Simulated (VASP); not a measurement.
# Ti2Te2P (R-3m) in VASP: single point with r2SCAN

Aim: the single point of Ti2Te2P with r2SCAN.

Program: VASP 6.6.1. These are calculated values, not measurements. Logs are shortened: lines on timing, memory, paths and dates and some standing lists are left out, and cuts for length are marked.

### 1 The cell of the first run

Symmetry: R-3m, No. 166, trigonal system. The conventional cell has a = 3.683 Å, b = 3.683 Å, c = 30.096 Å, α = 90.00°, β = 90.00°, γ = 120.00°. Ti (site symmetry 3m) has 3 P at 2.51 Å and 3 Te at 2.80 Å and 3 Ti at 3.42 Å within 3.5 Å. Within 3.9 Å of Te (site symmetry 3m) lie 3 Ti at 2.80 Å and 6 Te at 3.68 Å and 3 P at 3.81 Å. P (site symmetry -3m) has 6 Ti at 2.51 Å within 3.3 Å.

### 2 Single point, r2SCAN

Input file POSCAR:

```
Ti2Te2P
1.0
    1.8412607009      1.0630527780     10.0320778760
   -1.8412607009      1.0630527780     10.0320778760
    0.0000000000     -2.1261055559     10.0320778760
Ti Te P
2 2 1
Direct
    0.6221630000      0.6221630000      0.6221630000
    0.3778370000      0.3778370000      0.3778370000
    0.2282530000      0.2282530000      0.2282530000
    0.7717470000      0.7717470000      0.7717470000
    0.0000000000      0.0000000000      0.0000000000
```

Input file INCAR.step1:

```
PREC = Accurate
ENCUT = 520
ISMEAR = 1
SIGMA = 0.2
LREAL = F
LASPH = T
NELM = 60
NBANDS = 28
GGA = PE
ALGO = Normal
EDIFF = 1E-4
LWAVE = T
LCHARG = F
```

Input file INCAR.step2:

```
PREC = Accurate
ENCUT = 520
EDIFF = 1E-6
ISMEAR = 1
SIGMA = 0.2
LREAL = F
LASPH = T
NELM = 60
ALGO = Normal
ISIF = 2
LWAVE = F
LCHARG = F
METAGGA = R2SCAN
LMIXTAU = T
NBANDS = 28
ISTART = 1
```

Input file KPOINTS:

```
Automatic mesh
0
Gamma
  9 9 9
```

Potentials or basis: VASP PAW PBE potentials, release 64 (Ti_sv, Te, P).

Launch:

```
> cat potpaw_PBE.64/Ti_sv/POTCAR potpaw_PBE.64/Te/POTCAR potpaw_PBE.64/P/POTCAR > POTCAR
> cp INCAR.step1 INCAR
> mpirun -np 1 vasp_std > vasp.out
> cp INCAR.step2 INCAR
> mpirun -np 1 vasp_std > vasp.out
```

OUTCAR:

```text
PREC = Accurate
   ENCUT = 520
   EDIFF = 1E-6
   ISMEAR = 1
   LREAL = F
   LASPH = T
   NELM = 60
   ISIF = 2
   METAGGA = R2SCAN
   ISTART = 1

 ion  position               nearest neighbor table
   1  0.622  0.622  0.622-   5 2.51   5 2.51   5 2.51   3 2.80   3 2.80   3 2.80
   2  0.378  0.378  0.378-   5 2.51   5 2.51   5 2.51   4 2.80   4 2.80   4 2.80
   3  0.228  0.228  0.228-   1 2.80   1 2.80   1 2.80
   4  0.772  0.772  0.772-   2 2.80   2 2.80   2 2.80
   5  0.000  0.000  0.000-   1 2.51   1 2.51   2 2.51   2 2.51   1 2.51   2 2.51

  LATTYP: Found a trigonal (rhomboedric) cell.
 ALAT       =    10.2548968151
 COS(alpha) =     0.9355239797

  Lattice vectors:

 A1 = (   1.8412607009,   1.0630527780,  10.0320778760)
 A2 = (  -1.8412607009,   1.0630527780,  10.0320778760)
 A3 = (   0.0000000000,  -2.1261055559,  10.0320778760)

Analysis of symmetry for initial positions (statically):
=====================================================================
 Subroutine PRICEL returns:
 Original cell was already a primitive cell.

 Routine SETGRP: Setting up the symmetry group for a
 trigonal (rhombohedral) supercell.

 Subroutine GETGRP returns: Found 12 space group operations
 (whereof 12 operations were pure point group operations)
 out of a pool of 12 trial point group operations.

The static configuration has the point symmetry D_3d.

Analysis of symmetry for dynamics (positions and initial velocities):
=====================================================================
 Subroutine PRICEL returns:
 Original cell was already a primitive cell.

 Routine SETGRP: Setting up the symmetry group for a
 trigonal (rhombohedral) supercell.

 Subroutine GETGRP returns: Found 12 space group operations
 (whereof 12 operations were pure point group operations)
 out of a pool of 12 trial point group operations.

The dynamic configuration has the point symmetry D_3d.

 Subroutine INISYM returns: Found 12 space group operations
 (whereof 12 operations are pure point group operations),
 and found     1 'primitive' translations

----------------------------------------------------------------------------------------

                                     Primitive cell

  volume of cell :     117.8182

  direct lattice vectors                    reciprocal lattice vectors
     1.841260701  1.063052778 10.032077876     0.271553072  0.156781178  0.033226749
    -1.841260701  1.063052778 10.032077876    -0.271553072  0.156781178  0.033226749
     0.000000000 -2.126105556 10.032077876     0.000000000 -0.313562356  0.033226749

  length of vectors
    10.254896815 10.254896815 10.254896945     0.315317975  0.315317975  0.315317884

  position of ions in fractional coordinates (direct lattice)
     0.622163000  0.622163000  0.622163000
     0.377837000  0.377837000  0.377837000
     0.228253000  0.228253000  0.228253000
     0.771747000  0.771747000  0.771747000
     0.000000000  0.000000000  0.000000000

  ion indices of the primitive-cell ions
   primitive index   ion index
                 1           1
                 2           2
                 3           3
                 4           4
                 5           5

----------------------------------------------------------------------------------------

 KPOINTS: Automatic mesh

Automatic generation of k-mesh.
 Grid dimensions read from file:
 generate k-points for:    9    9    9

 Generating k-lattice:

  Cartesian coordinates                     Fractional coordinates (reciprocal lattice)
     0.030172564  0.017420131  0.003691861     0.111111111 -0.000000000 -0.000000000
    -0.030172564  0.017420131  0.003691861    -0.000000000  0.111111111 -0.000000000
     0.000000000 -0.034840262  0.003691861    -0.000000000 -0.000000000  0.111111111

  Length of vectors
     0.035035331  0.035035331  0.035035320

  Shift w.r.t. Gamma in fractional coordinates (k-lattice)
     0.000000000  0.000000000  0.000000000

 Subroutine IBZKPT returns following result:
 ===========================================

 Found     85 irreducible k-points:

 Following reciprocal coordinates:
            Coordinates               Weight
  0.000000  0.000000  0.000000      1.000000
  0.111111  0.000000 -0.000000      6.000000
  0.222222  0.000000  0.000000      6.000000
  0.333333  0.000000 -0.000000      6.000000
  0.444444  0.000000  0.000000      6.000000
  0.111111  0.111111 -0.000000      6.000000
[... 16 lines left out ...]
 -0.333333  0.333333  0.000000      6.000000
  0.444444  0.444444  0.000000      6.000000
 [... further k-points ...]
   k-points           NKPTS =     85   k-points in BZ     NKDIM =     85   number of bands    NBANDS=     28
   number of dos      NEDOS =    301   number of ions     NIONS =      5
   total plane-waves  NPLWV = 512000
   dimension x,y,z NGX =    80 NGY =   80 NGZ =   80
   dimension x,y,z NGXF=   160 NGYF=  160 NGZF=  160
   ions per type =               2   2   1
   NGX,Y,Z   is equivalent  to a cutoff of  12.97, 12.97, 12.97 a.u.
   NGXF,Y,Z  is equivalent  to a cutoff of  25.94, 25.94, 25.94 a.u.
 SYSTEM =  unknown system
   PREC   = accura    normal or accurate (medium, high low for compatibility)
   ISTART =      1    job   : 0-new  1-cont  2-samecut
   ICHARG =      0    charge: 1-file 2-atom 10-const
   ISPIN  =      1    spin polarized calculation?
   LNONCOLLINEAR =      F non collinear calculations
   LSORBIT =      F    spin-orbit coupling
   LASPH  =      T    aspherical Exc in radial PAW
   ENCUT  =  520.0 eV  38.22 Ry    6.18 a.u.  19.07 19.07 19.07*2*pi/ulx,y,z
   NELM   =     60;   NELMIN=  2; NELMDL=  0     # of ELM steps
   EDIFF  = 0.1E-05   stopping-criterion for ELM
   LREAL  =      F    real-space projection
[... 7 lines left out ...]
   TEBEG  =    0.0;   TEEND  =   0.0 temperature during run
   PSTRESS=    0.0 pullay stress
   NELECT =      41.0000    total number of electrons
   NUPDOWN=      -1.0000    fix difference up-down
   EMIN   =  10.00;   EMAX   =-10.00  energy-range for DOS
   EFERMI =   0.00;   METHOD = LEGACY
   ISMEAR =     1;   SIGMA  =   0.20  broadening in eV -4-tet -1-fermi 0-gaus
   EFERMI_NEDOS =   21; number of points for ismear=-14 and -15
   IALGO  =     38    algorithm
   IMIX   =      4    mixing-type and parameters
     AMIX     =   0.40;   BMIX     =  1.00
     AMIX_MAG =   1.60;   BMIX_MAG =  1.00
  volume/ion in A,a.u.               =      23.56       159.02
  Fermi-wavevector in a.u.,A,eV,Ry     =   1.151504  2.176027 18.040794  1.325961
  Thomas-Fermi vector in A             =   2.288161
   LORBIT       =      0    0 simple, 1 ext, 2 COOP (PROOUT), +10 PAW based schemes
   METAGGA = R2SCAN    functional components
   LHFCALC =     F    Hartree Fock is set to
   AEXX    =    0.0000 exact exchange contribution
   IVDW    =     0    specifies the selected vdW correction
   LEPSILON=     F    determine dielectric tensor
   LRPA    =     F    only Hartree local field effects (RPA)
 non-spin polarized calculation
 Methfessel and Paxton  Order N= 1 SIGMA  =   0.20
  energy-cutoff  :      520.00
  volume of cell :      117.82
 maximum number of plane-waves:      3192
 NGX is ok and might be reduce to    80
   NGX = 39   NGY = 39   NGZ = 39

 number of electron      41.0000001 magnetization

 Free energy of the ion-electron system (eV)
  ---------------------------------------------------
  ext. energy  EPLUGINS =         0.00000000
  ---------------------------------------------------
  free energy    TOTEN  =       -90.87600432 eV

  energy without entropy =      -90.87647991  energy(sigma->0) =      -90.87616285

 E-fermi :   6.6974     XC(G=0): -10.5015

 val. band max:        6.6755729835   @ k =  -0.4444   0.3333   0.2222
 cond. band min:       6.7256320500   @ k =   0.3333   0.2222   0.0000
 fundamental gap:      0.0500590665
 Fermi energy:         6.6974059493

 k-point     1 :       0.0000    0.0000    0.0000
  band No.  band energies     occupation
      1     -53.0951      2.00000
      2     -53.0860      2.00000
      3     -28.3229      2.00000
      4     -28.3050      2.00000
      5     -28.3050      2.00000
      6     -28.2922      2.00000
[... 20 lines left out ...]
     27       9.2354     -0.00000
     28       9.2354     -0.00000

 k-point     2 :       0.1111    0.0000   -0.0000
  band No.  band energies     occupation
      1     -53.0943      2.00000
      2     -53.0857      2.00000
      3     -28.3228      2.00000
      4     -28.3126      2.00000
      5     -28.3075      2.00000
      6     -28.2960      2.00000
[... 20 lines left out ...]
     27       9.0058     -0.00000
     28       9.1719     -0.00000

 k-point     3 :       0.2222    0.0000    0.0000
  band No.  band energies     occupation
      1     -53.0923      2.00000
      2     -53.0851      2.00000
      3     -28.3349      2.00000
      4     -28.3265      2.00000
      5     -28.3135      2.00000
      6     -28.2972      2.00000
[... 20 lines left out ...]
     27       8.8844     -0.00000
     28       9.3332     -0.00000

 k-point     4 :       0.3333    0.0000   -0.0000
  band No.  band energies     occupation
      1     -53.0898      2.00000
      2     -53.0846      2.00000
      3     -28.3566      2.00000
      4     -28.3420      2.00000
      5     -28.3199      2.00000
      6     -28.2981      2.00000
[... 578 lines left out ...]
     27       8.9479     -0.00000
     28       9.2943     -0.00000

 k-point    23 :      -0.3333    0.3333    0.0000
  band No.  band energies     occupation
      1     -53.0856      2.00000
      2     -53.0856      2.00000
      3     -28.3581      2.00000
      4     -28.3459      2.00000
      5     -28.3459      2.00000
      6     -28.3240      2.00000
[... 20 lines left out ...]
     27       9.0870     -0.00000
     28       9.5188     -0.00000

 k-point    24 :       0.4444    0.4444    0.0000
  band No.  band energies     occupation
      1     -53.0879      2.00000
      2     -53.0846      2.00000
      3     -28.3709      2.00000
      4     -28.3530      2.00000
      5     -28.3240      2.00000
      6     -28.3002      2.00000
[... 20 lines left out ...]
     27       9.0932     -0.00000
     28       9.4818     -0.00000

 [... further k-points ...]

------------------------ aborting loop because EDIFF is reached ----------------------------------------

  FORCE on cell =-STRESS in cart. coord.  units (eV):
  Direction    XX          YY          ZZ          XY          YZ          ZX
  --------------------------------------------------------------------------------------
  -------------------------------------------------------------------------------------
  Total       -1.5325566     -1.5325578     -1.5240139      0.0000000     -0.0000000      0.0000000
  in kB      -20.8408220    -20.8408384    -20.7246526      0.0000000     -0.0000000      0.0000000
  external PRESSURE =     -20.8021043 kB  Pullay stress =       0.0000000 kB

 VOLUME and BASIS-vectors are now :
 -----------------------------------------------------------------------------
  energy-cutoff  :      520.00
  volume of cell :      117.82
      direct lattice vectors                 reciprocal lattice vectors
     1.841260701  1.063052778 10.032077876     0.271553072  0.156781178  0.033226749
    -1.841260701  1.063052778 10.032077876    -0.271553072  0.156781178  0.033226749
     0.000000000 -2.126105556 10.032077876     0.000000000 -0.313562356  0.033226749

 POSITION                                       TOTAL-FORCE (eV/Angst)
 -----------------------------------------------------------------------------------
      0.00000      0.00000     18.72476         0.000000     -0.000000     -0.000846
      0.00000      0.00000     11.37147         0.000000      0.000000      0.000846
      0.00000      0.00000      6.86956         0.000000      0.000000      0.232801
      0.00000      0.00000     23.22668         0.000000     -0.000000     -0.232801
      0.00000      0.00000      0.00000        -0.000000      0.000000      0.000000
 -----------------------------------------------------------------------------------
    total drift:                               -0.000000     -0.000000      0.000000

  FREE ENERGIE OF THE ION-ELECTRON SYSTEM (eV)
  ---------------------------------------------------
  free  energy   TOTEN  =       -90.8760043195 eV

  energy  without entropy=      -90.8764799066  energy(sigma->0) =      -90.87616285
```

Wall time 65 min (1 thread of Intel Xeon 6975P-C (Granite Rapids), shared host); peak memory 1.3 GiB.

Results:

| Property | Result |
| --- | --- |
| Free energy | -90.8760 eV |
| Pressure | -2.1 GPa |
| Largest force | 0.233 eV/Å |
| Band gap on the k mesh | zero (an odd number of electrons rules out a gap without spin polarisation) |

Forces on the atoms (eV/Å):
```
Ti   0.000  0.000 -0.001
Ti   0.000  0.000  0.001
Te   0.000  0.000  0.233
Te   0.000  0.000 -0.233
P    0.000  0.000  0.000
```

Caveat: the PAW data sets were made with another functional, which shifts forces and pressure a little; spin-orbit coupling is left out, which moves the levels of the heavy elements; an odd number of electrons without spin polarisation forces a metal; a magnetic or distorted state may lie lower.

The gap in the log of VASP goes by the Fermi energy; the results here count the filled bands.